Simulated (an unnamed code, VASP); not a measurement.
# TiS2 in two plane-wave programs, part 2 of 2

One calculation is typed for both programs; each brings its own data sets. How far apart do they land? The cell is taken from a series of runs on this material, whose earlier steps may have relaxed, scaled, displaced or heated it; both programs get it as it stands.

VASP 6.6.1 and the unnamed code.

So far: The starting structure; the unnamed code: zone-centre phonons, PBE.

### Step 3. VASP: zone-centre phonons, PBE

Level of this step: PBE, no spin polarisation; plane waves and PAW (Ti_sv, S) (VASP).

The same cell, functional, mesh and smearing now go to VASP, with its own data sets.

Lines of VASP's logs that name or quote its potential files are left out.

File INCAR:

```
SYSTEM = TiS2
PREC = Accurate
ENCUT = 500
EDIFF = 1E-08
NELM = 120
ISMEAR = 1
SIGMA = 0.2
LREAL = .FALSE.
ALGO = Normal
GGA = PE
NBANDS = 18
LASPH = .TRUE.
LORBIT = 11
LWAVE = .FALSE.
LCHARG = .FALSE.
ISIF = 2
IBRION = 8
GGA_COMPAT = .FALSE.
KPAR = 2
```

File POSCAR:

```
TiS2
1.0
    3.4157553317      0.0000000000      0.0000000000
   -1.7078776658      2.9581308904      0.0000000000
    0.0000000000      0.0000000000      6.5555536368
Ti S
1 2
Direct
    0.0000000000      0.0000000000      0.0000000000
    0.3333333333      0.6666666667      0.2163857780
    0.6666666667      0.3333333333      0.7836142220
```

File KPOINTS:

```
Automatic mesh
0
Gamma
15 15 8
0 0 0
```

The projector-augmented-wave data sets are Ti_sv and S (PBE family, release 64).

The run is started by

```console
$ mpirun -np 2 vasp_std
```

Numbers of over 12 decimals in the logs are rounded to 6 here.

The log of the run:

```text
[banner, memory and clock lines left out]
running    2 mpi-ranks, on    1 nodes
 distrk:  each k-point on    1 cores,    2 groups
 distr:  one band on    1 cores,    1 groups

 POSCAR found type information on POSCAR TiS
 POSCAR found :  2 types and       3 ions
 LDA part: xc-table for (Slater+PW92), standard interpolation
 POSCAR, INCAR and KPOINTS ok, starting setup
 FFT: planning ... GRIDC
 FFT: planning ... GRID_SOFT
 FFT: planning ... GRID
 WAVECAR not read
 entering main loop
       N       E                     dE             d eps       ncg     rms          rms(c)
DAV:   1     0.208343700353E+03    0.20834E+03   -0.11329E+04  6912   0.126E+03
DAV:   2    -0.253153124593E+01   -0.21088E+03   -0.20531E+03  7644   0.335E+02
DAV:   3    -0.230889117960E+02   -0.20557E+02   -0.20215E+02 10148   0.102E+02
DAV:   4    -0.238346200582E+02   -0.74571E+00   -0.74482E+00  9300   0.185E+01
DAV:   5    -0.238649840553E+02   -0.30364E-01   -0.30355E-01 10324   0.327E+00    0.144E+01
DAV:   6    -0.209805401465E+02    0.28844E+01   -0.29751E+01  8636   0.468E+01    0.110E+01
DAV:   7    -0.202499254244E+02    0.73061E+00   -0.15993E+01  8298   0.303E+01    0.600E+00
DAV:   8    -0.200516354890E+02    0.19829E+00   -0.34180E+00  7446   0.153E+01    0.302E+00
DAV:   9    -0.199659118485E+02    0.85724E-01   -0.51974E-01  7960   0.573E+00    0.738E-01
DAV:  10    -0.199644991070E+02    0.14127E-02   -0.28310E-02  8606   0.136E+00    0.436E-01
DAV:  11    -0.199685067249E+02   -0.40076E-02   -0.22299E-02 10026   0.110E+00    0.506E-01
DAV:  12    -0.199646337302E+02    0.38730E-02   -0.17699E-02  9498   0.977E-01    0.103E-01
DAV:  13    -0.199648458379E+02   -0.21211E-03   -0.59870E-04  7622   0.192E-01    0.101E-01
DAV:  14    -0.199646877621E+02    0.15808E-03   -0.63842E-04 10094   0.188E-01    0.220E-02
DAV:  15    -0.199646883539E+02   -0.59176E-06   -0.28188E-05  7560   0.336E-02    0.184E-02
DAV:  16    -0.199646879451E+02    0.40881E-06   -0.60744E-06  7858   0.139E-02    0.671E-03
DAV:  17    -0.199646878852E+02    0.59842E-07   -0.13832E-06 10508   0.673E-03    0.551E-03
DAV:  18    -0.199646879715E+02   -0.86246E-07   -0.19028E-07  7682   0.291E-03    0.215E-03
DAV:  19    -0.199646879520E+02    0.19491E-07   -0.90366E-08  7694   0.263E-03    0.800E-04
DAV:  20    -0.199646879552E+02   -0.31800E-08   -0.82229E-09  4402   0.615E-04
   1 F= -.19964688E+02 E0= -.19965654E+02  d E =0.289929E-02
 Linear response reoptimize wavefunctions to high precision
DAV:   1    -0.199646879683E+02   -0.13169E-07   -0.20745E-08  7866   0.820E-04
DAV:   2    -0.199646879684E+02   -0.47294E-10   -0.60263E-10  4258   0.218E-04
 Linear response DOF=           4
 Linear response progress:
  Degree of freedom:   1/  4
       N       E                     dE             d eps       ncg     rms          rms(c)
RMM:   1    -0.734658653526E+00   -0.73466E+00    0.11781E+01 17637   0.135E+02
RMM:   2    -0.710706963664E+00    0.23952E-01   -0.28730E-01 30191   0.442E+00    0.247E-01
RMM:   3    -0.707494203697E+00    0.32128E-02   -0.24068E-02 35511   0.101E+00    0.129E-01
RMM:   4    -0.707341603157E+00    0.15260E-03   -0.15999E-02 41620   0.502E-01    0.374E-02
RMM:   5    -0.708532889029E+00   -0.11913E-02   -0.10512E-03 43142   0.176E-01    0.159E-02
RMM:   6    -0.709037554684E+00   -0.50467E-03   -0.37221E-04 43603   0.810E-02    0.500E-03
RMM:   7    -0.709146904032E+00   -0.10935E-03   -0.64252E-05 44685   0.366E-02    0.286E-03
RMM:   8    -0.709219591763E+00   -0.72688E-04   -0.32027E-05 44756   0.200E-02    0.817E-04
RMM:   9    -0.709247196584E+00   -0.27605E-04   -0.16850E-05 46609   0.115E-02    0.274E-04
RMM:  10    -0.709247709204E+00   -0.51262E-06   -0.12546E-05 47479   0.707E-03    0.156E-04
RMM:  11    -0.709250616510E+00   -0.29073E-05   -0.85133E-06 46458   0.483E-03    0.933E-05
RMM:  12    -0.709253771363E+00   -0.31549E-05   -0.65211E-06 46803   0.354E-03    0.357E-05
RMM:  13    -0.709253406041E+00    0.36532E-06   -0.52474E-06 47623   0.277E-03    0.487E-05
RMM:  14    -0.709252661722E+00    0.74432E-06   -0.41555E-06 46343   0.228E-03    0.114E-04
RMM:  15    -0.709253677666E+00   -0.10159E-05   -0.32000E-06 43458   0.195E-03    0.898E-05
RMM:  16    -0.709254249519E+00   -0.57185E-06   -0.25181E-06 44723   0.170E-03    0.737E-05
RMM:  17    -0.709254348125E+00   -0.98606E-07   -0.20056E-06 47374   0.149E-03    0.834E-05
RMM:  18    -0.709254545616E+00   -0.19749E-06   -0.16805E-06 47093   0.133E-03    0.984E-05
RMM:  19    -0.709254733386E+00   -0.18777E-06   -0.13926E-06 42459   0.120E-03    0.989E-05
RMM:  20    -0.709254758489E+00   -0.25104E-07   -0.11047E-06 44838   0.109E-03    0.100E-04
RMM:  21    -0.709254946164E+00   -0.18767E-06   -0.88102E-07 39111   0.101E-03    0.877E-05
 first order change of Fermi-energy  -0.30776E-03
 force on displaced ion       1 direction 1 :  -1.577   0.000   0.000
 Linear response progress:
  Degree of freedom:   2/  4
       N       E                     dE             d eps       ncg     rms          rms(c)
RMM:   1    -0.808138135649E+00   -0.80814E+00    0.14811E+01  6938   0.137E+02
RMM:   2    -0.783632233101E+00    0.24506E-01   -0.24585E-01 11408   0.387E+00    0.265E-01
RMM:   3    -0.779824227751E+00    0.38080E-02   -0.28072E-02 13543   0.968E-01    0.145E-01
RMM:   4    -0.779885932532E+00   -0.61705E-04   -0.19079E-02 15243   0.468E-01    0.769E-02
RMM:   5    -0.780678506211E+00   -0.79257E-03   -0.11797E-03 16238   0.164E-01    0.423E-02
RMM:   6    -0.781412042392E+00   -0.73354E-03   -0.42828E-04 14592   0.825E-02    0.835E-03
RMM:   7    -0.781646612569E+00   -0.23457E-03   -0.12643E-04 16167   0.406E-02    0.301E-03
RMM:   8    -0.781640988158E+00    0.56244E-05   -0.68984E-05 16978   0.230E-02    0.173E-03
RMM:   9    -0.781643910573E+00   -0.29224E-05   -0.42645E-05 16954   0.146E-02    0.114E-03
RMM:  10    -0.781670401134E+00   -0.26491E-04   -0.30928E-05 15959   0.110E-02    0.309E-04
RMM:  11    -0.781665368664E+00    0.50325E-05   -0.24524E-05 17384   0.838E-03    0.247E-04
RMM:  12    -0.781670903862E+00   -0.55352E-05   -0.17523E-05 16517   0.680E-03    0.121E-04
RMM:  13    -0.781671550815E+00   -0.64695E-06   -0.15998E-05 17943   0.569E-03    0.181E-04
RMM:  14    -0.781671590785E+00   -0.39970E-07   -0.17940E-05 16643   0.490E-03    0.474E-04
[...]
RMM:  20    -0.781672756961E+00   -0.75144E-07   -0.16509E-05 17592   0.235E-03    0.521E-04
RMM:  21    -0.781672857857E+00   -0.10090E-06   -0.13342E-05 15792   0.210E-03    0.667E-04
RMM:  22    -0.781672899137E+00   -0.41279E-07   -0.10783E-05 17215   0.187E-03    0.743E-04
RMM:  23    -0.781672979612E+00   -0.80475E-07   -0.83500E-06 15778   0.169E-03    0.850E-04
RMM:  24    -0.781673017705E+00   -0.38093E-07   -0.66269E-06 17771   0.151E-03    0.917E-04
RMM:  25    -0.781673053190E+00   -0.35485E-07   -0.75569E-06 17570   0.137E-03    0.978E-04
RMM:  26    -0.781673078165E+00   -0.24975E-07   -0.64657E-06 16374   0.124E-03    0.103E-03
RMM:  27    -0.781673103923E+00   -0.25759E-07   -0.56685E-06 16900   0.113E-03    0.106E-03
 first order change of Fermi-energy   0.38757E-04
 force on displaced ion       1 direction 3 :  -0.000   0.000 -13.222
 Linear response progress:
  Degree of freedom:   3/  4
       N       E                     dE             d eps       ncg     rms          rms(c)
RMM:   1    -0.117321136363E+00   -0.11732E+00   -0.17232E-01 80308   0.194E+00
RMM:   2    -0.998809747749E-01    0.17440E-01   -0.11085E-02 62715   0.629E-01    0.111E-01
RMM:   3    -0.100554610537E+00   -0.67364E-03   -0.12309E-03 68718   0.197E-01    0.524E-02
RMM:   4    -0.101182269405E+00   -0.62766E-03   -0.54414E-04 76627   0.103E-01    0.177E-02
RMM:   5    -0.101310206246E+00   -0.12794E-03   -0.12523E-04 83167   0.441E-02    0.114E-02
RMM:   6    -0.101328934205E+00   -0.18728E-04   -0.21540E-05 82964   0.193E-02    0.270E-03
RMM:   7    -0.101333442033E+00   -0.45078E-05   -0.15224E-05 82305   0.874E-03    0.133E-03
RMM:   8    -0.101335350823E+00   -0.19088E-05    0.48949E-06 83403   0.445E-03    0.115E-03
RMM:   9    -0.101339809722E+00   -0.44589E-05   -0.71125E-06 83748   0.247E-03    0.258E-04
RMM:  10    -0.101337303705E+00    0.25060E-05    0.38713E-06 85523   0.136E-03    0.279E-04
RMM:  11    -0.101338108841E+00   -0.80514E-06   -0.54932E-06 84601   0.790E-04    0.670E-05
RMM:  12    -0.101338059712E+00    0.49129E-07    0.69261E-07 86964   0.451E-04    0.291E-05
RMM:  13    -0.101338199464E+00   -0.13975E-06   -0.13635E-06 86384   0.268E-04    0.140E-05
RMM:  14    -0.101338241378E+00   -0.41914E-07    0.24200E-07 87641   0.175E-04    0.757E-06
RMM:  15    -0.101338273632E+00   -0.32254E-07   -0.36476E-07 86690   0.125E-04    0.227E-06
RMM:  16    -0.101338296081E+00   -0.22449E-07    0.93083E-08 87779   0.968E-05    0.140E-06
RMM:  17    -0.101338296425E+00   -0.34461E-09   -0.11414E-07 86017   0.817E-05    0.124E-06
RMM:  18    -0.101338301156E+00   -0.47310E-08    0.62786E-08 84983   0.735E-05    0.812E-07
 first order change of Fermi-energy   0.58915E-04
 force on displaced ion       2 direction 1 :  -3.613   0.000   0.000
 Linear response progress:
  Degree of freedom:   4/  4
       N       E                     dE             d eps       ncg     rms          rms(c)
RMM:   1    -0.148434605875E+00   -0.14843E+00   -0.16485E-01 17064   0.200E+00
RMM:   2    -0.129863302711E+00    0.18571E-01   -0.10422E-02 13774   0.593E-01    0.169E-01
RMM:   3    -0.130313619026E+00   -0.45032E-03   -0.10701E-03 13203   0.235E-01    0.125E-01
RMM:   4    -0.130404958244E+00   -0.91339E-04   -0.56944E-04 14035   0.175E-01    0.637E-02
RMM:   5    -0.130627004092E+00   -0.22205E-03   -0.21320E-04 15288   0.769E-02    0.256E-02
RMM:   6    -0.130698536921E+00   -0.71533E-04   -0.64646E-05 16981   0.393E-02    0.130E-02
RMM:   7    -0.130676578662E+00    0.21958E-04   -0.13853E-05 15214   0.219E-02    0.295E-03
RMM:   8    -0.130687460847E+00   -0.10882E-04   -0.13052E-05 17364   0.106E-02    0.277E-03
RMM:   9    -0.130690084261E+00   -0.26234E-05    0.53268E-06 17177   0.469E-03    0.179E-03
RMM:  10    -0.130691021838E+00   -0.93758E-06   -0.44046E-06 16801   0.284E-03    0.682E-04
RMM:  11    -0.130689702344E+00    0.13195E-05    0.19440E-06 17131   0.140E-03    0.682E-04
RMM:  12    -0.130690065948E+00   -0.36360E-06   -0.55932E-06 16881   0.899E-04    0.385E-04
RMM:  13    -0.130689898165E+00    0.16778E-06   -0.57463E-07 17371   0.511E-04    0.207E-04
RMM:  14    -0.130689870996E+00    0.27169E-07   -0.16531E-06 18073   0.281E-04    0.137E-04
RMM:  15    -0.130689853490E+00    0.17506E-07   -0.57959E-07 17806   0.185E-04    0.546E-05
RMM:  16    -0.130689855867E+00   -0.23764E-08   -0.65687E-07 18198   0.124E-04    0.225E-05
RMM:  17    -0.130689853410E+00    0.24565E-08   -0.21456E-07 17976   0.964E-05    0.298E-06
RMM:  18    -0.130689851505E+00    0.19053E-08   -0.38961E-07 17585   0.801E-05    0.311E-06
RMM:  19    -0.130689852402E+00   -0.89743E-09   -0.65958E-08 16885   0.724E-05    0.239E-06
 first order change of Fermi-energy  -0.36826E+00
 force on displaced ion       2 direction 3 :   0.000   0.000  -9.355
 Linear response finished
```

Hardware: 2 MPI ranks of Intel Xeon Platinum 8375C at 2.90GHz (Ice Lake), shared host.

Parts of OUTCAR (step 3):

```text
ion  position               nearest neighbor table
   1  0.000  0.000  0.000-   2 2.43   3 2.43   3 2.43   2 2.43   3 2.43   2 2.43
   2  0.333  0.667  0.216-   1 2.43   1 2.43   1 2.43
   3  0.667  0.333  0.784-   1 2.43   1 2.43   1 2.43

  LATTYP: Found a hexagonal cell.
 ALAT       =     3.4157553317
 C/A-ratio  =     1.9192105406

 Subroutine GETGRP returns: Found 12 space group operations
 (whereof 12 operations were pure point group operations)

The static configuration has the point symmetry D_3d.

 Found    192 irreducible k-points:

   k-points           NKPTS =    192   k-points in BZ     NKDIM =    192   number of bands    NBANDS=     18

   dimension x,y,z NGX =    28 NGY =   28 NGZ =   48
   dimension x,y,z NGXF=    56 NGYF=   56 NGZF=   96

   ENCUT  =  500.0 eV  36.75 Ry    6.06 a.u.   6.23  6.23 11.95*2*pi/ulx,y,z

   NELECT =      24.0000    total number of electrons

 k-points in reciprocal lattice and weights: Automatic mesh
   0.00000000  0.00000000  0.00000000       0.001
   0.06666667  0.00000000  0.00000000       0.003
   0.13333333  0.00000000  0.00000000       0.003
   0.20000000  0.00000000  0.00000000       0.003
   0.26666667  0.00000000  0.00000000       0.003
   0.33333333  0.00000000  0.00000000       0.003
   0.40000000  0.00000000  0.00000000       0.003
   0.46666667  0.00000000  0.00000000       0.003
   0.06666667  0.06666667  0.00000000       0.003
[...]
0.33333333  0.26666667  0.50000000       0.007
   0.33333333  0.33333333  0.50000000       0.001

 average (electrostatic) potential at core
       1 -77.9145       2 -87.1870       3 -87.1870

  Total       -0.0384146     -0.0384146     -0.0025077     -0.0000000      0.0000000      0.0000000
  in kB       -0.9291661     -0.9291661     -0.0606560     -0.0000000      0.0000000      0.0000000
  external PRESSURE =      -0.6396627 kB  Pullay stress =       0.0000000 kB

  energy-cutoff  :      500.00
  volume of cell :       66.24
      direct lattice vectors                 reciprocal lattice vectors
     3.415755332  0.000000000  0.000000000     0.292761016  0.169025651  0.000000000
    -1.707877666  2.958130890  0.000000000     0.000000000  0.338051302  0.000000000
     0.000000000  0.000000000  6.555553637     0.000000000  0.000000000  0.152542418

 POSITION                                       TOTAL-FORCE (eV/Angst)
 -----------------------------------------------------------------------------------
      0.00000      0.00000      0.00000         0.000000      0.000000     -0.000000
     -0.00000      1.97209      1.41853         0.000000     -0.000000      0.006823
      1.70788      0.98604      5.13703        -0.000000      0.000000     -0.006823
 -----------------------------------------------------------------------------------
    total drift:                                0.000000      0.000000     -0.000000

 Eigenvectors and eigenvalues of the dynamical matrix
 ----------------------------------------------------

   1 f  =   10.856958 THz    68.216280 2PiTHz  362.149140 cm-1    44.900751 meV
             X         Y         Z           dx          dy          dz
      0.000000  0.000000  0.000000    -0.000000   -0.000000   -0.756694
     -0.000000  1.972087  1.418529    -0.000000   -0.000000    0.462285
      1.707878  0.986044  5.137025     0.000000    0.000000    0.462285

   2 f  =    9.602946 THz    60.337091 2PiTHz  320.319808 cm-1    39.714577 meV
             X         Y         Z           dx          dy          dz
      0.000000  0.000000  0.000000    -0.000000   -0.000000   -0.000000
     -0.000000  1.972087  1.418529    -0.000000   -0.000000    0.707107
      1.707878  0.986044  5.137025     0.000000   -0.000000   -0.707107

   3 f  =    7.006329 THz    44.022062 2PiTHz  233.705970 cm-1    28.975834 meV
             X         Y         Z           dx          dy          dz
      0.000000  0.000000  0.000000    -0.000000   -0.000000    0.000000
     -0.000000  1.972087  1.418529     0.323794    0.628616    0.000000
      1.707878  0.986044  5.137025    -0.323794   -0.628616    0.000000

   4 f  =    7.006329 THz    44.022062 2PiTHz  233.705970 cm-1    28.975834 meV
             X         Y         Z           dx          dy          dz
      0.000000  0.000000  0.000000     0.000000    0.000000   -0.000000
     -0.000000  1.972087  1.418529     0.628616   -0.323794   -0.000000
      1.707878  0.986044  5.137025    -0.628616    0.323794   -0.000000

   5 f  =    3.747231 THz    23.544549 2PiTHz  124.994182 cm-1    15.497296 meV
             X         Y         Z           dx          dy          dz
      0.000000  0.000000  0.000000    -0.346674   -0.673043   -0.000000
     -0.000000  1.972087  1.418529     0.211540    0.410689   -0.000000
      1.707878  0.986044  5.137025     0.211540    0.410689   -0.000000

   6 f  =    3.747231 THz    23.544549 2PiTHz  124.994182 cm-1    15.497296 meV
             X         Y         Z           dx          dy          dz
      0.000000  0.000000  0.000000    -0.673043    0.346674    0.000000
     -0.000000  1.972087  1.418529     0.410689   -0.211540    0.000000
      1.707878  0.986044  5.137025     0.410689   -0.211540    0.000000

   7 f/i=    0.000438 THz     0.002750 2PiTHz    0.014601 cm-1     0.001810 meV
             X         Y         Z           dx          dy          dz
      0.000000  0.000000  0.000000    -0.000000    0.000000   -0.653769
     -0.000000  1.972087  1.418529    -0.000000    0.000000   -0.535063
      1.707878  0.986044  5.137025    -0.000000    0.000000   -0.535063

   8 f/i=    0.002366 THz     0.014866 2PiTHz    0.078920 cm-1     0.009785 meV
             X         Y         Z           dx          dy          dz
      0.000000  0.000000  0.000000    -0.583782   -0.293305   -0.000000
     -0.000000  1.972087  1.418529    -0.478355   -0.240336   -0.000000
      1.707878  0.986044  5.137025    -0.478355   -0.240336   -0.000000

   9 f/i=    0.002366 THz     0.014866 2PiTHz    0.078920 cm-1     0.009785 meV
             X         Y         Z           dx          dy          dz
      0.000000  0.000000  0.000000     0.293305   -0.583782   -0.000000
     -0.000000  1.972087  1.418529     0.240336   -0.478355   -0.000000
      1.707878  0.986044  5.137025     0.240336   -0.478355   -0.000000

 ELASTIC MODULI CONTR FROM IONIC RELAXATION (kBar)
 Direction    XX          YY          ZZ          XY          YZ          ZX
 --------------------------------------------------------------------------------
 XX        -337.4432   -256.0890   -585.1788     -0.0000    166.0606      0.0000
 YY        -256.0890   -337.4432   -585.1788     -0.0000   -166.0606     -0.0000
 ZZ        -585.1788   -585.1788  -1153.8859     -0.0000      0.0000      0.0000
 XY          -0.0000     -0.0000     -0.0000    -40.6771     -0.0000    145.8534
 YZ         166.0606   -166.0606      0.0000     -0.0000   -677.9282     -0.0000
 ZX           0.0000     -0.0000      0.0000    145.8534     -0.0000   -522.9780
 --------------------------------------------------------------------------------
```

This run has no spin polarisation, so a moment on Ti, if there is one, isn't seen.

### Step 4. Differences

Known differences besides the potentials themselves: the cutoff is 420 eV in the unnamed code and 500 eV in VASP. Total energies have different zeros and are not compared.

Compared:

| quantity | unnamed code | VASP | difference |
| --- | --- | --- | --- |
| optical mode 1 to 2 (cm⁻¹) | 122.9 | 125.0 | -1.68 % |
| optical mode 3 to 4 (cm⁻¹) | 233.2 | 233.7 | -0.22 % |
| optical mode 5 (cm⁻¹) | 320.2 | 320.3 | -0.04 % |
| optical mode 6 (cm⁻¹) | 360.5 | 362.1 | -0.45 % |

Modes are paired by rising frequency, not by their patterns, so a pair may set unlike modes beside each other; they are those without the splitting of longitudinal modes.

### Step 5. Summary of results

| Quantity | Value |
| --- | --- |
| r.m.s. difference of the optical zone-centre modes, each program's sorted by frequency (zone-centre phonons, PBE) | 1.4 cm⁻¹ |
| difference in optical mode 1 to 2 (zone-centre phonons, PBE) | -1.7 % |

The r.m.s. difference of the optical zone-centre modes, each program's sorted by frequency is 1.4 cm⁻¹ (zone-centre phonons, PBE). Among the rows given in per cent, the largest difference of the zone-centre phonons, PBE pair is in optical mode 1 to 2, -1.7 %. How closely two codes agree says nothing of how well the functional describes the real material.

[Lines on the potential files, build, host, timing and source positions are cut from VASP's logs without a mark.]

[Logs are printed without paths, hosts, clocks, repeated set-up lines and the standing remarks that a program may print on its own settings, such as how far it seeks lower states.]

[Hosts, paths, dates, database ids (printed as entryN), source tags and the programs' standing remarks are cut or masked in the printed files.]

[VASP runs that did not converge can be left out without a line of their own.]
